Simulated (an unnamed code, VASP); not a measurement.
# MgAl2C2 (P-3m1) in two plane-wave programs, part 2 of 2

One calculation is typed for both programs; each brings its own data sets. How far apart do they land? The cell is taken from a series of runs on this material, whose earlier steps may have relaxed, scaled, displaced or heated it; both programs get it as it stands.

VASP 6.6.1 and the unnamed code.

So far. Step 2 (VASP: single point, HSE06): The run ends at a pressure of -1.08 GPa, with forces up to 0.072 eV/Å.

**3. The unnamed code: single point, HSE06**

Level of this step: the unnamed code beside VASP: Kohn-Sham DFT, plane waves, HSE06 (unnamed code).

The unnamed code runs on its PAW soft_1 files.

The same cell, functional, mesh and smearing now go to the unnamed code.

The input, input.yaml:

```yaml
crystal:
  lattice:
    - [3.3753489313, 0.0, 0.0]
    - [-1.6876744656, 2.9231379211, 0.0]
    - [0.0, 0.0, 5.7735252207]
  atoms:
    - { symbol: Mg, position: [0.0, 0.0, 0.0] }
    - { symbol: Al, position: [0.6666666667, 0.3333333333, 0.3499243288] }
    - { symbol: Al, position: [0.3333333333, 0.6666666667, 0.6500756712] }
    - { symbol: C, position: [0.3333333333, 0.6666666667, 0.2694062518] }
    - { symbol: C, position: [0.6666666667, 0.3333333333, 0.7305937482] }
basis:
  ecutwfc: 420
  xc_grid: 2
hamiltonian:
  xc: hse06
  pseudopotentials: { kind: paw, paw: { folder: soft_1 } }
kpoints:
  mp_grid: { grid: [6, 6, 4] }
scf:
  occupations: { method: fermi_dirac, width: 0.01 }
  max_iter: 150
output:
  forces: true
  stress: true
checkpoint:
  write: "../hse06.run"
  compress: false
  write_wavefunctions: false
  write_every: 100000
```

On the command line:

```
dft run input.yaml --threads 4 --pin off --max-ram 15073MiB --backend cpu --events-out ev --progress --plain --runs-dir out
```

Numbers of over 12 decimals in the logs are rounded to 6 here.

What it wrote:

```text
Warning: output.stress: scf.convergence.dr2_threshold = 1e-7 eV (the SCF's general default) is looser than the 5e-10 eV advised for a printed stress (1e-10 eV for each atom of the cell: 5). What an SCF threshold leaves in a stress goes as its square root, and in the free energy as the threshold itself, and one threshold admits the most on a small cell: [figures from the program's tests cut] Set scf.convergence.dr2_threshold to 5e-10 eV or tighter. The threshold is an SCF's pass mark: one that does not reach it within its budget of iterations ends unconverged, or closes short of it on a stop that the run arms, and scf.convergence.dr2_threshold's page says what that costs each kind of run
Warning: output.stress: scf.exx.energy_threshold = 1e-6 eV is looser than the 5e-8 eV advised for a stress under a hybrid functional (1e-8 eV for each atom of the cell: 5). Every SCF of the exchange loop can meet its threshold on dr2 while the loop round them stops early: no threshold on dr2 bounds what that leaves in the stress. Set scf.exx.energy_threshold to 5e-8 eV or tighter. The threshold is the loop's pass mark: a loop that does not reach it within its budget of cycles ends unconverged, and scf.exx.energy_threshold's page has the law
Engine: dft, x86_64-unknown-linux-gnu
Pseudopotentials: kind: paw
Pseudopotential: Mg, paw, valence charge 10, recommended cutoff 420 eV (normal), soft_1/Mg.paw
Pseudopotential: Al, paw, valence charge 3, recommended cutoff 420 eV (normal), soft_1/Al.paw
Pseudopotential: C, paw, valence charge 4, recommended cutoff 420 eV (normal), soft_1/C.paw
Functional definition: HSE06
  parameter a = 0.25
  parameter omega = 0.11/bohr
  exchange = pbe_x - a*pbe_x_sr(omega) + a*exact_x_sr(omega)
  correlation = pbe_c
Crystal: 5 atoms, lattice volume = 56.965 Å³
Basis set: ecut = 420 eV, 1135 PW (Γ), exchange–correlation on 48×48×80 points (8 copies of the dense FFT grid, shifted against one another)
Bands: 17, of which v1, the nominal top of the filled ones, is band 12 counted from 1 (11 counted from 0)
Symmetry: 12 space group operations
Space group: P-3m1 (ITA 164), of the structure as read, at distance tolerance 3.8e-5 Å
k-points: 24 of 144
Non-local potential: Mg, projectors of the file, l = 0: 3, l = 1: 2, l = 2: 1
Non-local potential: Al, projectors of the file, l = 0: 2, l = 1: 2, l = 2: 1
Non-local potential: C, projectors of the file, l = 0: 2, l = 1: 2, l = 2: 1
PAW form: soft (Blöchl's): semilocal exchange-correlation on the pseudo side does not see the compensation charge
PAW frozen core: Mg, regenerated for the run's functional, and the local potential with it (the file was generated under x = pbe(κ = 0.804, μ = 0.219515), c = pbe(β = 0.066725))
PAW frozen core: Al, regenerated for the run's functional, and the local potential with it (the file was generated under x = pbe(κ = 0.804, μ = 0.219515), c = pbe(β = 0.066725))
PAW frozen core: C, regenerated for the run's functional, and the local potential with it (the file was generated under x = pbe(κ = 0.804, μ = 0.219515), c = pbe(β = 0.066725))
PAW one-centre angular grid: Mg, 110 points (default); XC on 96 Gauss nodes
PAW one-centre angular grid: Al, 110 points (default); XC on 64 Gauss nodes
PAW one-centre angular grid: C, 110 points (default); XC on 64 Gauss nodes
Initial density: superposition of atomic densities (chi_scale 0.1, normalization cell, long waves kept (reshape's long-wave potential 0.14 eV rms))
Initial wavefunctions: pseudopotential atomic-orbital guess
Functional: x = pbe(κ = 0.804, μ = 0.219515), c = pbe(β = 0.066725), warm-up for x = pbe(κ = 0.804, μ = 0.219515) + 0.25 (exact − pbe) at short range (hse, ω = 0.207870 Å⁻¹), c = pbe(β = 0.066725); HSE06 as pw.x's `hse` composes it (authors' and Libxc's form: `xc: wpbeh`)
SCF iter   1: F=—  HF=-3503.266372 eV  |F-HF|=—  |Δ(HF+E_count)|=         —  Δρ=9.80e-2  dr2=8.16e0  ethr=1.00e-1  ⟨swp⟩=5.0  Hψ=1341  notcnv=0
preconditioner: auto → none  [insulator: Δε(μ)=3.274 eV  Ē_g=11.020 eV  σ=0.010 eV  W_gap=1.00  n_scr=10 (ndim 8)  ℏωp=19.7 eV  f_vac=0.000  D(μ)=0.00/eV (n_scr^D=0)]
iter 2 solved again at ethr=1.83e-3 eV; its pass at ethr=3.40e-2 eV (dr2=4.39e-1 eV) is discarded
SCF iter   2: F=—  HF=-3501.081720 eV  |F-HF|=—  |Δ(HF+E_count)|=    2.18e0  Δρ=2.62e-2  dr2=4.43e-1  ethr=1.83e-3  ⟨swp⟩=3.4  Hψ=1878  notcnv=0  defer=3
SCF iter   3: F=—  HF=-3500.985600 eV  |F-HF|=—  |Δ(HF+E_count)|=   9.61e-2  Δρ=8.29e-3  dr2=5.11e-2  ethr=1.83e-3  ⟨swp⟩=3.9  Hψ=1029  notcnv=0  defer=3
SCF iter   4: F=—  HF=-3500.981550 eV  |F-HF|=—  |Δ(HF+E_count)|=   4.05e-3  Δρ=3.56e-3  dr2=2.19e-2  ethr=2.13e-4  ⟨swp⟩=4.8  Hψ=1188  notcnv=0  defer=8
SCF iter   5: F=-3500.976360 eV  HF=-3500.976340 eV  |F-HF|=1.94e-5  |Δ(HF+E_count)|=   5.21e-3  Δρ=3.89e-4  dr2=3.89e-5  ethr=9.12e-5  ⟨swp⟩=4.5  Hψ=1106  notcnv=0  defer=3
SCF 1 stopped early in 5 iterations: F = -3500.976360 eV  dr2 = 3.89e-5
  greatest PAW one-centre occupation: 1.000 electrons in one spin orbital (limit 2), on the Mg atom at site 0 (counted from 0), in its partial waves of l = 0
Initial density: handed on by an earlier stage of this run
Initial wavefunctions: those handed on with the density
Functional: x = pbe(κ = 0.804, μ = 0.219515) + 0.25 (exact − pbe) at short range (hse, ω = 0.207870 Å⁻¹), c = pbe(β = 0.066725); HSE06 as pw.x's `hse` composes it (authors' and Libxc's form: `xc: wpbeh`)
Exchange kernel: α = 0.2500, screened, ω = 0.2079 Å⁻¹, Wigner–Seitz truncation, v(0) = 1045.5160 eV·Å³, q-mesh 6×6×4, nearest image of the exchange supercell L = 20.25 Å, pair-density grid 18×18×27, without the augmentation charges, whose exchange is taken in its separable form by FFT convolution over the k-point mesh (sized by the pseudopotential files, 20×20×40 at the most), smooth part of the exact exchange by density-matrix convolution
Frozen-core exchange: fock
SCF iter   1: F=—  HF=-3502.349511 eV  |F-HF|=—  |Δ(HF+E_count)|=         —  Δρ=5.45e-3  dr2=9.17e-3  ethr=1.62e-6  ⟨swp⟩=8.0  Hψ=2052  notcnv=0
preconditioner: auto → none  [insulator: Δε(μ)=2.579 eV  Ē_g=11.906 eV  σ=0.010 eV  W_gap=1.00  n_scr=10 (ndim 8)  ℏωp=19.7 eV  f_vac=0.000  D(μ)=0.00/eV (n_scr^D=0)]
SCF iter   2: F=—  HF=-3502.345097 eV  |F-HF|=—  |Δ(HF+E_count)|=   4.41e-3  Δρ=1.04e-3  dr2=9.20e-4  ethr=1.62e-6  ⟨swp⟩=3.5  Hψ=1218  notcnv=0
SCF iter   3: F=—  HF=-3502.350677 eV  |F-HF|=—  |Δ(HF+E_count)|=   5.58e-3  Δρ=5.89e-4  dr2=1.83e-4  ethr=1.24e-6  ⟨swp⟩=4.5  Hψ=1368  notcnv=0  defer=1
SCF iter   4: F=—  HF=-3502.350602 eV  |F-HF|=—  |Δ(HF+E_count)|=   7.42e-5  Δρ=6.96e-5  dr2=1.16e-5  ethr=6.86e-7  ⟨swp⟩=2.1  Hψ=704  notcnv=0
SCF iter   5: F=-3502.350668 eV  HF=-3502.350669 eV  |F-HF|=1.03e-6  |Δ(HF+E_count)|=   6.62e-5  Δρ=5.22e-5  dr2=1.85e-6  ethr=1.32e-8  ⟨swp⟩=4.1  Hψ=1115  notcnv=0  defer=1
SCF 2 stopped early in 5 iterations: F = -3502.350668 eV  dr2 = 1.85e-6
  Residual-converged pass: ⟨swp⟩=3.3  Hψ=992  notcnv=0  max |occ|·‖R‖ = 6.2e-6 eV (tolerance 6.7e-6 eV)  dr2=1.85e-6  dr2_onsite=3.89e-8  max |Δocc| = 0.0e0
hybrid outer 1: dexx = +6.741e-3 eV, tail = 2.88e-5 eV
Exchange kernel: α = 0.2500, screened, ω = 0.2079 Å⁻¹, Wigner–Seitz truncation, v(0) = 1045.5160 eV·Å³, q-mesh 6×6×4, nearest image of the exchange supercell L = 20.25 Å, pair-density grid 18×18×27, without the augmentation charges, whose exchange is taken in its separable form by FFT convolution over the k-point mesh (sized by the pseudopotential files, 20×20×40 at the most), smooth part of the exact exchange by density-matrix convolution
Frozen-core exchange: fock
SCF iter   1: F=—  HF=-3502.350613 eV  |F-HF|=—  |Δ(HF+E_count)|=         —  Δρ=2.94e-5  dr2=3.27e-7  ethr=6.01e-7  ⟨swp⟩=4.9  Hψ=946  notcnv=0
preconditioner: auto → none  [insulator: Δε(μ)=2.610 eV  Ē_g=11.917 eV  σ=0.010 eV  W_gap=1.00  n_scr=10 (ndim 8)  ℏωp=19.7 eV  f_vac=0.000  D(μ)=0.00/eV (n_scr^D=0)]
SCF iter   2: F=—  HF=-3502.350613 eV  |F-HF|=—  |Δ(HF+E_count)|=   8.15e-8  Δρ=1.81e-5  dr2=2.16e-7  ethr=1.28e-9  ⟨swp⟩=4.2  Hψ=1122  notcnv=0
SCF iter   3: F=-3502.350613 eV  HF=-3502.350613 eV  |F-HF|=6.86e-10  |Δ(HF+E_count)|=   6.12e-8  Δρ=3.94e-6  dr2=4.39e-9  ethr=8.66e-10  ⟨swp⟩=3.1  Hψ=861  notcnv=0
SCF 3 converged in 3 iterations: F = -3502.350613 eV  dr2 = 4.39e-9
  Residual-converged pass: ⟨swp⟩=4.0  Hψ=1103  notcnv=0  max |occ|·‖R‖ = 6.9e-7 eV (tolerance 7.0e-7 eV)  dr2=4.13e-9  dr2_onsite=8.64e-10  max |Δocc| = 0.0e0
hybrid outer 2: dexx = +1.252e-7 eV, tail = 2.28e-8 eV, Δε = 2.77e-3 eV (about 1.53e-4 eV left of the loop's levels), ΔF = 7.18e-4 eV/Å (tail 4.06e-4)
hybrid SCF converged: 2 outer / 8 inner (+5 warm-up), last move |dexx| = 1.25e-7 eV, tail = 2.28e-8 eV
Stability not checked: this state was not tested for a lower state beside it, because the functional holds exact exchange (a hybrid, or Hartree-Fock), whose exchange loop this test does not read (fock_operator; see scf.lower_state_search)
Free energy (F): -3502.350613 eV
Frozen-core exchange: fock
Harris-Foulkes:  -3502.350613 eV  (|F-HF|=6.87e-10)
Internal energy: -3502.350613 eV  (E = F + TS)
E sigma→0 (E₀):  -3502.350613 eV
Fermi energy:    9.465428 eV
--- Per-component energies (eV) ---
  E_band       = -324.224640
  E_kinetic    = 295.532897
  E_local      = -1912.135837  (includes V_loc(G=0)·N_el)
  E_nonlocal   = 258.602560
  E_hartree    = 681.985487
  E_xc         = -163.464438
  E_vxc        = -173.383371  (∫ρ·V_xc dr)
  E_exx        = -77.020441  (= α·E_x^exact, valence–valence)
  E_paw        = -1400.073883  (= ΣΔE_a)
  E_vpaw       = -2.772884  (= ΣTr[D̂ρ^β])
  E_aug_tail   = -0.000108  (compensation charges beyond the density's cutoff)
  E_ewald      = -1185.617838
  E_core_change = -0.159014  (= ΣΔE_core)
  E_smearing   = -0.000000  (= −TS)
  E_closure    = 0.000002  (closes the sum)
  Σ components = -3502.350613   (vs F -3502.350613, Δ=4.55e-13)
--- Forces (eV/Å), atoms counted from 1 ---
  atom   1  Mg     0.00000000    -0.00000000     0.00000000
  atom   2  Al    -0.00000000    -0.00000000     0.01764398
  atom   3  Al     0.00000000     0.00000000    -0.01764398
  atom   4  C     -0.00000000    -0.00000000     0.08303670
  atom   5  C      0.00000000     0.00000000    -0.08303670
  max |Σ_I F_I| component: 3.82e-17 eV/Å
--- Stress (GPa, compression-positive) ---
       -1.110090      -0.000000       0.000000
       -0.000000      -1.110090      -0.000000
        0.000000      -0.000000      -0.653922
  P = ⅓ Tr σ = -0.9580 GPa (-9.580 kbar)
--- Band table (eV; the first three rows and the last of 24) ---
  k-point 0: bands = [... 8 lower, 6.9014, 7.8838, 7.8838, 7.9644, 12.5230, 13.7553]
  k-point 1: bands = [... 8 lower, 6.9850, 6.9850, 7.7790, 7.7790, 13.2025, 14.2482]
  k-point 2: bands = [... 8 lower, 7.0987, 7.0987, 7.6442, 7.6442, 13.6328, 14.6389]
  k-point 23: bands = [... 8 lower, 2.4217, 3.6382, 6.9616, 6.9616, 12.6177, 12.6177]
  guard bands above this table: 3 of the run's 17 bands. The solve was not asked for them (output.publish_guard_bands: true or output.eigenvalues: true publishes all)
```

Run time: 13 s. Hardware: 4 threads of AMD EPYC 7R43 (Zen 3), shared host; peak memory 1.5 GiB.

The run ends at a pressure of -0.96 GPa, with forces up to 0.083 eV/Å.

**4. Differences**

Known differences besides the potentials themselves: exact exchange at q = 0 is treated differently, which shows on coarse meshes; VASP keeps PBE cores, the unnamed code makes them for the functional; the data sets hold 24 valence electrons in the unnamed code (on its PAW soft_1 files) and 16 in VASP; the cutoff is 420 eV in the unnamed code and 520 eV in VASP; VASP takes a coarser grid for exact exchange (PRECFOCK = Fast). Total energies have different zeros and are not compared.

Both answers:

| quantity | unnamed code | VASP | difference |
| --- | --- | --- | --- |
| pressure (GPa) | -0.96 | -1.08 | +0.12 |
| gap on the k mesh (eV) | 2.610 | 2.607 | +0.003 |

Forces (eV/Å; atoms numbered as in POSCAR):

| atom | unnamed code x, y, z | VASP x, y, z |
| --- | --- | --- |
| Mg1 | 0.000, 0.000, 0.000 | 0.000, 0.000, 0.000 |
| Al2 | 0.000, 0.000, 0.018 | 0.000, 0.000, 0.004 |
| Al3 | 0.000, 0.000, -0.018 | 0.000, 0.000, -0.004 |
| C4 | 0.000, 0.000, 0.083 | 0.000, 0.000, 0.072 |
| C5 | 0.000, 0.000, -0.083 | 0.000, 0.000, -0.072 |

The forces differ by 6.5 meV/Å r.m.s., which is 24.5 % of the r.m.s. force of 0.026 eV/Å (both taken over all components). A gap on the mesh is an upper bound, since the band edges may lie between its points.

**5. What came out**

```
difference in gap on the k mesh (single point, HSE06) : 0.0030 eV
r.m.s. force difference (single point, HSE06)         : 6.5 meV/Å
```

**Reading.** The r.m.s. force difference is 6.5 meV/Å (single point, HSE06), within the 12 meV/Å picked in this series as the mark of a large difference. The data sets hold unlike numbers of valence electrons (24 in the unnamed code and 16 in VASP), so part of the differences may come from the potentials. How closely two codes agree says nothing of how well the functional describes the real material.

[Lines on the potential files, build, host, timing and source positions are cut from VASP's logs without a mark.]

[Logs are printed without paths, hosts, clocks, repeated set-up lines and the standing remarks that a program may print on its own settings, such as how far it seeks lower states.]

[Hosts, paths, dates, database ids (printed as entryN), source tags and the programs' standing remarks are cut or masked in the printed files.]

[VASP runs that did not converge can be left out without a line of their own.]
